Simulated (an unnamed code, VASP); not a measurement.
## Al30Si12AsO71 (amorphous 46SiO2-54Al2O3 (mol %)): VASP beside the unnamed code

Wanted: the spread between two codes on one cell, functional and k mesh. Of the first pair: The structure shown is the start of the unnamed-code relaxation below; VASP solves that cell, so the two are compared at the walk's first step.

Main program and level: unnamed code; plane waves, with VASP 6.6.1 beside it; PBE.

### Step 1. Starting point

The cell holds 114 atoms: 12 Si, 1 As, 30 Al and 71 O. Cell: a = 11.246 Å, b = 11.246 Å, c = 11.246 Å, α = 90.0°, β = 90.0°, γ = 90.0°. It derives from Al30Si13O71 (amorphous 46SiO2-54Al2O3 (mol %)). As first built, before any earlier steps moved the atoms or strained the cell (in the runner's words): 114 atoms (13 Si, 30 Al, 71 O) placed at random at 2.7 g/cm^3, melted at 5000 K for 10 ps at fixed volume with the Morse and Coulomb pair potential with partial charges (Pedone, Malavasi, Menziani, Cormack and Segre, J. Phys. Chem. B 110, 11780 (2006)). Quenched from 5000 K to 300 K at 50 K/ps and fixed volume, held 5 ps, then minimised at fixed cell. Nearest the centre at fractional (0.581, 0.694, 0.512): As13 at 0.00 Å, O46 at 1.61 Å, O56 at 1.61 Å, O64 at 1.62 Å, O83 at 1.71 Å, Al42 at 2.95 Å, Al32 at 2.97 Å, Al36 at 3.06 Å.

### Step 2. The unnamed code: relaxation, PBE

The unnamed code runs on its default PAW (the set named soft_2) files.

The two programs are compared at the cell with which this relaxation starts, whose forces are those of its first step.

input.yaml

```yaml
crystal:
  lattice:
    - [11.2458, 0.0, 0.0]
    - [0.0, 11.2458, 0.0]
    - [0.0, 0.0, 11.2458]
  atoms:
    - { symbol: Si, position: [0.059, 0.67757, 0.03194] }
    - { symbol: Si, position: [0.99951, 0.38747, 0.4347] }
[... 4 atom lines left out ...]
    - { symbol: Si, position: [0.81555, 0.00066, 0.21053] }
    - { symbol: Si, position: [0.54666, 0.92369, 0.13634] }
[... 2 atom lines left out ...]
    - { symbol: Si, position: [0.19724, 0.13051, 0.19822] }
    - { symbol: Si, position: [0.70409, 0.50335, 0.17144] }
    - { symbol: Si, position: [0.69609, 0.70233, 0.84004] }
    - { symbol: Al, position: [0.35847, 0.83402, 0.7865] }
[... 1 atom line left out ...]
    - { symbol: Al, position: [0.3634, 0.34989, 0.58992] }
[... 1 atom line left out ...]
    - { symbol: Al, position: [0.18848, 0.65002, 0.66559] }
[... 10 atom lines left out ...]
    - { symbol: Al, position: [0.19828, 0.84323, 0.53607] }
    - { symbol: Al, position: [0.94772, 0.81372, 0.67882] }
[... 1 atom line left out ...]
    - { symbol: Al, position: [0.34419, 0.60739, 0.43514] }
[... 2 atom lines left out ...]
    - { symbol: Al, position: [0.46633, 0.92192, 0.40623] }
    - { symbol: Al, position: [0.43346, 0.564, 0.69991] }
[... 3 atom lines left out ...]
    - { symbol: Al, position: [0.93845, 0.89637, 0.41406] }
    - { symbol: Al, position: [0.86706, 0.70685, 0.2554] }
    - { symbol: Al, position: [0.61387, 0.90579, 0.66359] }
[... 2 atom lines left out ...]
    - { symbol: O, position: [0.49923, 0.91481, 0.77551] }
    - { symbol: O, position: [0.54365, 0.65535, 0.64419], spin: 0.6 }
    - { symbol: O, position: [0.90093, 0.49064, 0.47451] }
[... 5 atom lines left out ...]
    - { symbol: O, position: [0.78589, 0.58494, 0.83002] }
[... 2 atom lines left out ...]
    - { symbol: O, position: [0.48716, 0.66214, 0.40837], spin: 0.6 }
[... 2 atom lines left out ...]
    - { symbol: O, position: [0.86345, 0.86225, 0.26438] }
[... 1 atom line left out ...]
    - { symbol: O, position: [0.24782, 0.76065, 0.24721] }
    - { symbol: O, position: [0.46491, 0.42787, 0.75863] }
    - { symbol: O, position: [0.92261, 0.7164, 0.41021] }
    - { symbol: O, position: [0.71668, 0.64756, 0.49375], spin: 0.6 }
[... 4 atom lines left out ...]
    - { symbol: O, position: [0.57461, 0.5447, 0.11554] }
    - { symbol: O, position: [0.57443, 0.78741, 0.09538] }
    - { symbol: O, position: [0.748, 0.61376, 0.25466] }
    - { symbol: O, position: [0.47446, 0.07636, 0.44139] }
    - { symbol: O, position: [0.30545, 0.53875, 0.28735] }
[... 1 atom line left out ...]
    - { symbol: O, position: [0.67346, 0.97469, 0.18675] }
[... 1 atom line left out ...]
    - { symbol: O, position: [0.31835, 0.88661, 0.43666] }
[... 1 atom line left out ...]
    - { symbol: O, position: [0.32574, 0.6777, 0.74779] }
[... 2 atom lines left out ...]
    - { symbol: O, position: [0.45975, 0.91986, 0.25022] }
    - { symbol: O, position: [0.57225, 0.84602, 0.51216], spin: 0.6 }
[... 2 atom lines left out ...]
    - { symbol: O, position: [0.23179, 0.68439, 0.51465] }
[... 2 atom lines left out ...]
    - { symbol: O, position: [0.70169, 0.38115, 0.24396] }
[... 3 atom lines left out ...]
    - { symbol: O, position: [0.64988, 0.04899, 0.62508] }
[... 2 atom lines left out ...]
    - { symbol: O, position: [0.70679, 0.79588, 0.73152] }
[... 1 atom line left out ...]
    - { symbol: O, position: [0.28013, 0.91498, 0.66932] }
[... 5 atom lines left out ...]
    - { symbol: O, position: [0.90548, 0.91942, 0.57039] }
    - { symbol: O, position: [0.90159, 0.65974, 0.64266] }
    - { symbol: O, position: [0.36344, 0.50735, 0.56032] }
[... 1 atom line left out ...]
    - { symbol: O, position: [0.56641, 0.66439, 0.90236] }
[... 5 atom lines left out ...]
    - { symbol: O, position: [0.28347, 0.10518, 0.82579] }
magnetization:
  spin_polarized: true
kpoints:
  mp_grid: { grid: [1, 1, 1] }
hamiltonian:
  xc: pbe
scf:
  occupations: { method: fermi_dirac, width: 0.025 }
  lower_state_search: "off"
output:
  forces: true
  eigenvalues: true
relax:
  f_tol: 0.05
  max_steps: 90
```

Launch:

```bash
$ dft run input.yaml --threads 4 --pin off --max-ram 8192MiB --backend cpu --events-out ev --progress --plain --runs-dir out
```

Numbers of over 12 decimals in the logs are rounded to 6 here.

Output:

```text
Engine: dft, x86_64-unknown-linux-gnu
Pseudopotentials: kind: paw
Pseudopotential: Si, paw, valence charge 4, recommended cutoff 420 eV (normal), Si.paw
Pseudopotential: As, paw, valence charge 15, recommended cutoff 420 eV (normal), As.paw
Pseudopotential: Al, paw, valence charge 3, recommended cutoff 420 eV (normal), Al.paw
Pseudopotential: O, paw, valence charge 6, recommended cutoff 420 eV (normal), O.paw
Functional definition: PBE
  parameter kappa = 0.804
  parameter beta = 0.066725
  exchange = pbe_x(kappa = kappa, mu = beta*pi^2/3)
  correlation = pbe_c(beta = beta)
Crystal: 114 atoms, lattice volume = 1422.234 Å³
Basis set: ecut = 420 eV, 27825 PW (Γ), exchange–correlation on 160×160×160 points (8 copies of the dense FFT grid, shifted against one another)
Bands: 405, of which v1, the nominal top of the filled ones, is band 290 counted from 1 (289 counted from 0)
Symmetry: 1 space group operations
Space group: P1 (ITA 1), of the structure as read, at distance tolerance 1.1e-4 Å
Magnetic group: BNS 1.1 (UNI 1), of the structure as read, at distance tolerance 1.1e-4 Å
k-points: 1
Non-local potential: Si, projectors of the file, l = 0: 2, l = 1: 2, l = 2: 2
Non-local potential: As, projectors of the file, l = 0: 2, l = 1: 2, l = 2: 3, l = 3: 1
Non-local potential: Al, projectors of the file, l = 0: 2, l = 1: 2, l = 2: 1
Non-local potential: O, projectors of the file, l = 0: 2, l = 1: 2, l = 2: 1
PAW form: soft (Blöchl's): semilocal exchange-correlation on the pseudo side does not see the compensation charge
PAW one-centre angular grid: Si, 110 points (default); XC on 64 Gauss nodes
PAW one-centre angular grid: As, 590 points (default); XC on 64 Gauss nodes
PAW one-centre angular grid: Al, 110 points (default); XC on 64 Gauss nodes
PAW one-centre angular grid: O, 110 points (default); XC on 64 Gauss nodes
Initial density: superposition of atomic densities (chi_scale 0.1, normalization cell, long waves kept (reshape's long-wave potential 0.38 eV rms))
Starting moments: Σ|m| = 3 μB on 5 of 114 sites
Initial wavefunctions: pseudopotential atomic-orbital guess
Functional: x = pbe(κ = 0.804, μ = 0.219515), c = pbe(β = 0.066725)
SCF iter   1: F=—  HF=-69092.239381 eV  |F-HF|=—  |Δ(HF+E_count)|=         —  Δρ=6.40e-2 (↑6.04e-2 ↓6.40e-2)  dr2=2.22e2  dr2_m=1.22e0  M=0.996 μB ∫|m|=1.080 μB  β_m=0.30  ethr=3.10e-3  ⟨swp⟩=6.0  Hψ=3598  notcnv=0  defer=55
preconditioner: auto → Resta (q_TF=auto, 2.349 Å⁻¹)  ε∞=2.9  [insulator: Δε(μ)=0.306 eV  Ē_g=16.770 eV  σ=0.025 eV  W_gap=1.00  n_scr=304 (ndim 8)  ℏωp=23.4 eV  f_vac=0.048  D(μ)=0.17/eV (n_scr^D=0)  ε∞_Penn≈2.9]
spin=Collinear: Resta preconditioning applied to the charge; magnetization (m = ρ↑ − ρ↓) channel mixes plain (no charge-response kernel on spin).
SCF iter   2: F=—  HF=-69040.384805 eV  |F-HF|=—  |Δ(HF+E_count)|=    5.19e1  Δρ=2.96e-2 (↑2.69e-2 ↓2.96e-2)  dr2=4.82e1  dr2_m=7.08e-1  M=0.938 μB ∫|m|=1.017 μB  β_m=0.30  ethr=3.10e-3  ⟨swp⟩=3.0  Hψ=1798  notcnv=0  defer=222
SCF iter   3: F=—  HF=-69029.478497 eV  |F-HF|=—  |Δ(HF+E_count)|=    1.09e1  Δρ=1.70e-2 (↑1.65e-2 ↓1.70e-2)  dr2=7.60e0  dr2_m=4.03e-1  M=0.854 μB ∫|m|=0.921 μB  β_m=0.30  ethr=3.10e-3  ⟨swp⟩=2.0  Hψ=1409  notcnv=0  defer=222
SCF iter   4: F=—  HF=-69028.700951 eV  |F-HF|=—  |Δ(HF+E_count)|=   7.78e-1  Δρ=4.67e-3 (↑4.46e-3 ↓4.67e-3)  dr2=3.33e-1  dr2_m=2.04e-1  M=0.845 μB ∫|m|=0.904 μB  β_m=0.30  ethr=1.31e-3  ⟨swp⟩=4.0  Hψ=1112  notcnv=0  defer=222
SCF iter   5: F=—  HF=-69028.808564 eV  |F-HF|=—  |Δ(HF+E_count)|=   1.08e-1  Δρ=3.34e-3 (↑3.34e-3 ↓3.19e-3)  dr2=9.61e-2  dr2_m=1.11e-1  M=0.821 μB ∫|m|=0.876 μB  β_m=0.30  ethr=5.76e-5  ⟨swp⟩=2.0  Hψ=976  notcnv=0  defer=222
SCF iter   6: F=—  HF=-69028.889632 eV  |F-HF|=—  |Δ(HF+E_count)|=   8.11e-2  Δρ=2.31e-3 (↑2.31e-3 ↓2.26e-3)  dr2=2.73e-2  dr2_m=5.99e-2  M=0.801 μB ∫|m|=0.853 μB  β_m=0.30  ethr=1.66e-5  ⟨swp⟩=3.0  Hψ=1108  notcnv=0  defer=222
SCF iter   7: F=—  HF=-69028.931310 eV  |F-HF|=—  |Δ(HF+E_count)|=   4.17e-2  Δρ=1.61e-3 (↑1.60e-3 ↓1.61e-3)  dr2=3.08e-3  dr2_m=3.29e-2  M=0.777 μB ∫|m|=0.827 μB  β_m=0.30  ethr=4.71e-6  ⟨swp⟩=3.0  Hψ=1167  notcnv=0  defer=222
Mixer restart at iter 7: flushing history
spin-set hold released at iteration 7 (site moments contracting): the magnetisation degrees of freedom join the quasi-Newton model from the next iteration; the mixer history was flushed
SCF iter   8: F=—  HF=-69028.937834 eV  |F-HF|=—  |Δ(HF+E_count)|=   6.52e-3  Δρ=1.21e-3 (↑1.21e-3 ↓1.20e-3)  dr2=1.83e-3  dr2_m=1.86e-2  M=0.760 μB ∫|m|=0.808 μB  β_m=0.65  ethr=5.32e-7  ⟨swp⟩=2.0  Hψ=1208  notcnv=0  defer=222
SCF iter   9: F=—  HF=-69028.947314 eV  |F-HF|=—  |Δ(HF+E_count)|=   9.48e-3  Δρ=1.40e-4 (↑8.71e-5 ↓1.40e-4)  dr2=2.10e-4  dr2_m=1.41e-4  M=0.693 μB ∫|m|=0.742 μB  β_m=0.73  ethr=3.16e-7  ⟨swp⟩=3.0  Hψ=1498  notcnv=0  defer=222
[...]
- { symbol: Si, position: [0.545424, 0.926146, 0.134682] }
    - { symbol: Si, position: [0.860326, 0.610024, 0.511078] }
    - { symbol: Si, position: [0.276976, 0.643188, 0.174212] }
    - { symbol: Si, position: [0.198654, 0.130082, 0.197440] }
    - { symbol: Si, position: [0.697234, 0.505088, 0.173152] }
    - { symbol: Si, position: [0.696041, 0.704812, 0.839697] }
    - { symbol: Al, position: [0.358697, 0.834784, 0.785601] }
    - { symbol: Al, position: [0.250686, 0.385752, 0.313502] }
    - { symbol: Al, position: [0.366710, 0.352770, 0.589516] }
    - { symbol: Al, position: [0.836938, 0.172411, 0.437791] }
    - { symbol: Al, position: [0.189230, 0.650479, 0.666836] }
    - { symbol: Al, position: [0.930604, 0.244793, 0.181011] }
    - { symbol: Al, position: [0.582920, 0.153211, 0.530015] }
    - { symbol: Al, position: [0.843093, 0.610795, 0.989941] }
    - { symbol: Al, position: [0.214333, 0.905722, 0.306261] }
    - { symbol: Al, position: [0.327935, 0.151642, 0.442278] }
    - { symbol: Al, position: [0.327527, 0.015461, 0.962923] }
    - { symbol: Al, position: [0.564222, 0.042092, 0.872502] }
    - { symbol: Al, position: [0.841166, 0.272583, 0.716491] }
    - { symbol: Al, position: [0.051755, 0.956967, 0.054481] }
    - { symbol: Al, position: [0.391562, 0.247869, 0.099680] }
    - { symbol: Al, position: [0.196721, 0.843171, 0.536050] }
    - { symbol: Al, position: [0.947048, 0.812780, 0.679781] }
    - { symbol: Al, position: [0.654172, 0.235597, 0.249844] }
    - { symbol: Al, position: [0.343856, 0.608867, 0.433982] }
    - { symbol: Al, position: [0.935356, 0.047395, 0.689207] }
    - { symbol: Al, position: [0.099231, 0.370711, 0.701989] }
    - { symbol: Al, position: [0.460789, 0.931243, 0.402933] }
    - { symbol: Al, position: [0.437360, 0.569174, 0.695476] }
    - { symbol: Al, position: [0.275461, 0.270380, 0.850492] }
    - { symbol: Al, position: [0.824464, 0.919247, 0.930232] }
    - { symbol: Al, position: [0.941351, 0.548767, 0.768964] }
    - { symbol: Al, position: [0.933440, 0.895169, 0.416105] }
    - { symbol: Al, position: [0.858826, 0.706874, 0.258045] }
    - { symbol: Al, position: [0.609645, 0.908301, 0.662037] }
    - { symbol: Al, position: [0.555372, 0.303670, 0.753082] }
    - { symbol: O, position: [0.702443, 0.321071, 0.726492] }
    - { symbol: O, position: [0.497999, 0.917565, 0.776503] }
    - { symbol: O, position: [0.538364, 0.669997, 0.633975] }
    - { symbol: O, position: [0.927219, 0.490155, 0.476736] }
    - { symbol: O, position: [0.102161, 0.534076, 0.717552] }
    - { symbol: O, position: [0.514512, 0.183392, 0.843225] }
    - { symbol: O, position: [0.488137, 0.998695, 0.015527] }
    - { symbol: O, position: [0.871269, 0.038182, 0.358076] }
    - { symbol: O, position: [0.110909, 0.284037, 0.851839] }
    - { symbol: O, position: [0.784574, 0.585837, 0.832076] }
    - { symbol: O, position: [0.104251, 0.424877, 0.336214] }
    - { symbol: O, position: [0.500081, 0.267869, 0.599697] }
    - { symbol: O, position: [0.487031, 0.660048, 0.394904] }
    - { symbol: O, position: [0.284948, 0.133198, 0.587843] }
    - { symbol: O, position: [0.871826, 0.168469, 0.592480] }
    - { symbol: O, position: [0.863407, 0.862177, 0.264215] }
    - { symbol: O, position: [0.795143, 0.158277, 0.193575] }
    - { symbol: O, position: [0.247107, 0.759768, 0.248510] }
    - { symbol: O, position: [0.472197, 0.436277, 0.758232] }
    - { symbol: O, position: [0.900302, 0.716382, 0.417416] }
    - { symbol: O, position: [0.718677, 0.577054, 0.512865] }
    - { symbol: O, position: [0.521339, 0.218854, 0.176072] }
    - { symbol: O, position: [0.788110, 0.489629, 0.062498] }
    - { symbol: O, position: [0.297059, 0.874125, 0.919518] }
[...]
- { symbol: O, position: [0.090282, 0.050841, 0.681445] }
    - { symbol: O, position: [0.564764, 0.668221, 0.899885] }
    - { symbol: O, position: [0.069971, 0.812256, 1.002350] }
    - { symbol: O, position: [0.916900, 0.914601, 0.798678] }
    - { symbol: O, position: [0.779041, 0.762915, 0.954417] }
    - { symbol: O, position: [0.161624, 0.598859, 0.095323] }
    - { symbol: O, position: [0.682133, 0.196446, 0.409729] }
    - { symbol: O, position: [0.284215, 0.104018, 0.825379] }
```

The job ended after 20 min (4 threads of Intel Xeon at 2.50GHz (Skylake/Cascade Lake), shared host; peak memory 3.3 GiB).

Reading the cycles: dr2 is the Hartree energy of the density residual (eV), the measure of convergence; HF is the Harris–Foulkes estimate of the energy, which meets the free energy F at convergence.

(Part 1 of 2 ends here.)

[Lines on the potential files, build, host, timing and source positions are cut from VASP's logs without a mark.]

[Logs are printed without paths, hosts, clocks, repeated set-up lines and the standing remarks that a program may print on its own settings, such as how far it seeks lower states.]

[Hosts, paths, dates, database ids (printed as entryN), source tags and the programs' standing remarks are cut or masked in the printed files.]

[VASP runs that did not converge can be left out without a line of their own.]
